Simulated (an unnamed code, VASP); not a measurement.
# Cross-check of CaF2 (Fluorite) between VASP and the unnamed code, part 2 of 2

Wanted: the spread between two codes on one cell, functional and k mesh.  The cell comes out of the VASP series on this material, whose earlier steps may have relaxed, scaled or displaced it; both programs get it as it stands.

VASP 6.6.1 and the unnamed code.

So far: The structure; VASP: zone-centre phonons, PBE with D3(BJ).

## 3. The unnamed code: zone-centre phonons, PBE with D3(BJ)

Level of this step: the unnamed code beside VASP: Kohn-Sham DFT, plane waves, PBE with D3(BJ) (unnamed code).

The unnamed code runs on its default PAW (the set named soft_2) files.

The same cell, functional, mesh and smearing now go to the unnamed code, which takes its cutoff from its data sets.

File input.yaml:

```yaml
crystal:
  lattice:
    - [0.0, 2.7369642867, 2.7369642867]
    - [2.7369642867, 0.0, 2.7369642867]
    - [2.7369642867, 2.7369642867, 0.0]
  atoms:
    - { symbol: Ca, position: [0.0, 0.0, 0.0] }
    - { symbol: F, position: [0.25, 0.25, 0.25] }
    - { symbol: F, position: [0.75, 0.75, 0.75] }
hamiltonian:
  xc: pbe
  pseudopotentials: { kind: paw }
  dispersion: d3bj
kpoints:
  mp_grid: { grid: [8, 8, 8] }
scf:
  occupations: { method: gaussian, width: 0.05 }
phonons:
  method: dfpt
  qpoints: [[0, 0, 0]]
```

Started as:

```sh
dft run input.yaml --threads 4 --pin off --max-ram 9216MiB --backend cpu --events-out ev --progress --plain --runs-dir out
```

Numbers of over 12 decimals in the logs are rounded to 6 here.

What it wrote:

```text
zone centre: on kpoints.mp_grid the ground state, and the responses unless they are solved on pairs of k-points, stand on 59 of the mesh's 512 k-points, reduced under 8 symmetry operations, with k and −k counted as one. Each operation leaves every solved displacement unchanged or reverses it
Engine: dft, aarch64-unknown-linux-gnu
Pseudopotentials: kind: paw
Pseudopotential: Ca, paw, valence charge 10, recommended cutoff 420 eV (normal), Ca.paw
Pseudopotential: F, paw, valence charge 7, recommended cutoff 420 eV (normal), F.paw
Functional definition: PBE
  parameter kappa = 0.804
  parameter beta = 0.066725
  exchange = pbe_x(kappa = kappa, mu = beta*pi^2/3)
  correlation = pbe_c(beta = beta)
Crystal: 3 atoms, lattice volume = 41.005 Å³
Basis set: ecut = 420 eV, 821 PW (Γ), exchange–correlation on 54×54×54 points (8 copies of the dense FFT grid, shifted against one another)
Bands: 16, of which v1, the nominal top of the filled ones, is band 12 counted from 1 (11 counted from 0)
Symmetry: 48 space group operations
k-points: 59 of 512 (irreducible under 8 space group operations, time reversal used)
Non-local potential: Ca, projectors of the file, l = 0: 3, l = 1: 2, l = 2: 2
Non-local potential: F, projectors of the file, l = 0: 2, l = 1: 2, l = 2: 1
PAW form: soft (Blöchl's): semilocal exchange-correlation on the pseudo side does not see the compensation charge
PAW one-centre angular grid: Ca, 110 points (default); XC on 64 Gauss nodes
PAW one-centre angular grid: F, 110 points (default); XC on 64 Gauss nodes
Initial density: superposition of atomic densities (neutral atoms: chi_scale 0, normalization atom), corrected by the library's trained network
Initial wavefunctions: pseudopotential atomic-orbital guess
Functional: x = pbe(κ = 0.804, μ = 0.219515), c = pbe(β = 0.066725)
SCF iter   1: F=—  HF=-3440.272820 eV  |F-HF|=—  |Δ(HF+E_count)|=         —  Δρ=8.86e-4  dr2=2.04e-4  ethr=1.77e-3  ⟨swp⟩=6.8  Hψ=5831  notcnv=0
preconditioner: auto → none  [insulator: Δε(μ)=7.266 eV  Ē_g=18.390 eV  σ=0.050 eV  W_gap=1.00  n_scr=14 (ndim 8)  ℏωp=27.2 eV  f_vac=0.121  D(μ)=0.00/eV (n_scr^D=0)  ε∞_Penn≈3.2]
SCF iter   2: F=—  HF=-3440.273246 eV  |F-HF|=—  |Δ(HF+E_count)|=   4.26e-4  Δρ=1.15e-3  dr2=3.98e-4  ethr=8.52e-7  ⟨swp⟩=2.2  Hψ=2140  notcnv=0
SCF iter   3: F=—  HF=-3440.273173 eV  |F-HF|=—  |Δ(HF+E_count)|=   7.27e-5  Δρ=4.00e-4  dr2=5.35e-5  ethr=8.52e-7  ⟨swp⟩=2.0  Hψ=1298  notcnv=0
SCF iter   4: F=—  HF=-3440.273207 eV  |F-HF|=—  |Δ(HF+E_count)|=   3.37e-5  Δρ=7.18e-5  dr2=1.31e-6  ethr=2.23e-7  ⟨swp⟩=2.1  Hψ=1329  notcnv=0
SCF iter   5: F=—  HF=-3440.273213 eV  |F-HF|=—  |Δ(HF+E_count)|=   5.50e-6  Δρ=2.21e-5  dr2=1.46e-7  ethr=5.45e-9  ⟨swp⟩=2.2  Hψ=1605  notcnv=0
SCF iter   6: F=—  HF=-3440.273213 eV  |F-HF|=—  |Δ(HF+E_count)|=   2.77e-8  Δρ=8.65e-6  dr2=2.62e-8  ethr=6.10e-10  ⟨swp⟩=2.3  Hψ=1235  notcnv=0
SCF iter   7: F=—  HF=-3440.273213 eV  |F-HF|=—  |Δ(HF+E_count)|=   6.14e-9  Δρ=3.20e-6  dr2=3.88e-9  ethr=1.09e-10  ⟨swp⟩=2.1  Hψ=1181  notcnv=0
SCF iter   8: F=—  HF=-3440.273213 eV  |F-HF|=—  |Δ(HF+E_count)|=   1.08e-9  Δρ=1.22e-6  dr2=5.77e-10  ethr=1.62e-11  ⟨swp⟩=2.4  Hψ=1220  notcnv=0
SCF iter   9: F=—  HF=-3440.273213 eV  |F-HF|=—  |Δ(HF+E_count)|=  1.71e-10  Δρ=3.76e-7  dr2=5.52e-11  ethr=2.40e-12  ⟨swp⟩=2.2  Hψ=1304  notcnv=0
SCF iter  10: F=-3440.273213 eV  HF=-3440.273213 eV  |F-HF|=4.55e-13  |Δ(HF+E_count)|=  1.82e-11  Δρ=7.80e-9  dr2=1.67e-14  ethr=1.00e-12  ⟨swp⟩=5.4  Hψ=3968  notcnv=0
SCF 1 converged in 10 iterations: F = -3440.273213 eV  dr2 = 1.67e-14
  greatest PAW one-centre occupation: 0.995 electrons in one spin orbital (limit 2), on the Ca atom at site 0 (counted from 0), in its partial waves of l = 0
DFPT response loops at Γ: preconditioner auto → none (the input reference at scf.mixing.eps_inf says where Resta's filter doesn't serve); β = 0.50; Broyden in place of MSR1
SCF converged after 10 iterations
Free energy (F): -3440.273213 eV
Harris-Foulkes:  -3440.273213 eV  (|F-HF|=4.55e-13)
Internal energy: -3440.273213 eV  (E = F + TS)
E sigma→0 (E₀):  -3440.273213 eV
Fermi energy:    6.894660 eV
--- Per-component energies (eV) ---
  E_band       = -188.077929
  E_kinetic    = 693.784845
  E_local      = -1794.022375  (includes V_loc(G=0)·N_el)
  E_nonlocal   = 210.103620
  E_hartree    = 638.714562
  E_xc         = -299.000986
  E_vxc        = -378.544542  (∫ρ·V_xc dr)
  E_paw        = -1259.559370  (= ΣΔE_a)
  E_vpaw       = -196.832695  (= ΣTr[D̂ρ^β])
  E_aug_tail   = 0.004098  (compensation charges beyond the density's cutoff)
  E_ewald      = -1629.830942
  E_disp       = -0.466665  (pairwise vdW)
  E_smearing   = -0.000000  (= −TS)
  E_closure    = 0.000000  (closes the sum)
  Σ components = -3440.273213   (vs F -3440.273213, Δ=0.00e0)
--- Band table (eV; the first three rows and the last of 59) ---
  k-point 0: bands = [... 8 lower, 1.1803, 3.0102, 3.0102, 3.0102, 10.5253, 12.4086, 12.4086, 14.4368]
  k-point 1: bands = [... 8 lower, 1.3055, 2.8309, 2.9387, 2.9387, 10.9231, 12.4404, 12.4404, 14.2898]
  k-point 2: bands = [... 8 lower, 1.6006, 2.4562, 2.7586, 2.7586, 11.8247, 12.5162, 12.5162, 14.0563]
  k-point 58: bands = [... 8 lower, 2.2305, 2.2305, 2.9894, 3.1745, 11.6915, 12.9788, 13.1589, 13.1589]
--- Phonons (Γ-DFPT): 2 representative perturbations + reference, on 59 of 512 k-points (Σ response iterations 8) ---
  k mesh reduced under 8 symmetry operations, with k and −k counted as one. Each operation leaves every solved displacement unchanged or reverses it
  ASR residual: 1.446e-5 → 0.000e0 eV/Å²; symmetrization residual: 3.422e-7 eV/Å²
  pairwise dispersion correction: d3bj (s6 = 1.0, s8 = 0.7875, a1 = 0.4289, a2_bohr = 4.4407), with the weights of each atom's references fixed at the reference crystal's, and the forces and stress that the weights' published response gives there kept as a pressure on the atom's counted neighbours (hamiltonian.dispersion)
  ASR residual per site (eV/Å²): 1.45e-5 4.50e-6 4.50e-6
  Γ frequencies (cm⁻¹): 0.00 0.00 0.00 241.25 241.25 241.25 315.58 315.58 315.58
  non-analytic LO–TO correction: not included (Born effective charges unavailable; polar crystals: no LO–TO splitting at Γ)
--- Phonons (arbitrary-q DFPT): 1 explicit q-point ---
  q = [0, 0, 0] (of the zone-centre solve; hermiticity 1.51e-7, symmetrization 4.06e-14): -0.00 -0.00 -0.00 241.25 241.25 241.25 315.58 315.58 315.58
  sum rule: each row above includes the acoustic sum rule's correction from the zone centre's row sums; it moved no ω² by more than (0.31 cm⁻¹)²
```

Run time: 2.7 s. Hardware: 4 threads of Arm Neoverse V2, shared host; peak memory 0.42 GiB; 9.7 s of CPU time.

## 4. Differences

Known differences besides the PAW data sets themselves: the cutoff is 420 eV in the unnamed code and 520 eV in VASP; VASP leaves aspherical gradient terms in its spheres out (LASPH is not set), the unnamed code keeps them; the unnamed code takes the dispersion share of the force constants at frozen C6 weights, VASP differentiates the full forces; VASP uses finite displacements, the unnamed code perturbation theory. Total energies have different zeros and are not compared.

Both answers:

| quantity | unnamed code | VASP | difference |
| --- | --- | --- | --- |
| mode 4 to 6 (cm⁻¹) | 241.2 | 248.4 | -2.86 % |
| mode 7 to 9 (cm⁻¹) | 315.6 | 318.0 | -0.75 % |

## 5. What moves the difference

An all-electron run, which needs no data sets, serves as referee.

| run | difference in mode 4 to 6 (%) |
| --- | --- |
| as above | -2.9 |
| unnamed code's all-electron LAPW method | -2.9 |

The further unnamed-code run took 14 s on 4 threads of Arm Neoverse V2, shared host.

## 6. Summary of results

```
difference in mode 4 to 6 (zone-centre phonons, PBE with D3(BJ)) : -2.9 %
```

The difference in mode 4 to 6 is -2.9 % (zone-centre phonons, PBE with D3(BJ)), at about the 3 % picked in this series as the mark of a large difference. For zone-centre phonons, PBE with D3(BJ): no further run halves the difference in mode 4 to 6; only the unnamed code's side was varied. The all-electron run, which needs no data set, lies 2.9 % from VASP and 0.0081 % from the unnamed code's PAW result, so it sides with the unnamed code. How closely two codes agree says nothing of how well the functional describes the real material.

[Lines on the potential files, build, host, timing and source positions are cut from VASP's logs without a mark.]

[Logs are printed without paths, hosts, clocks, repeated set-up lines and the standing remarks that a program may print on its own settings, such as how far it seeks lower states.]

[Hosts, paths, dates, database ids (printed as entryN), source tags and the programs' standing remarks are cut or masked in the printed files.]
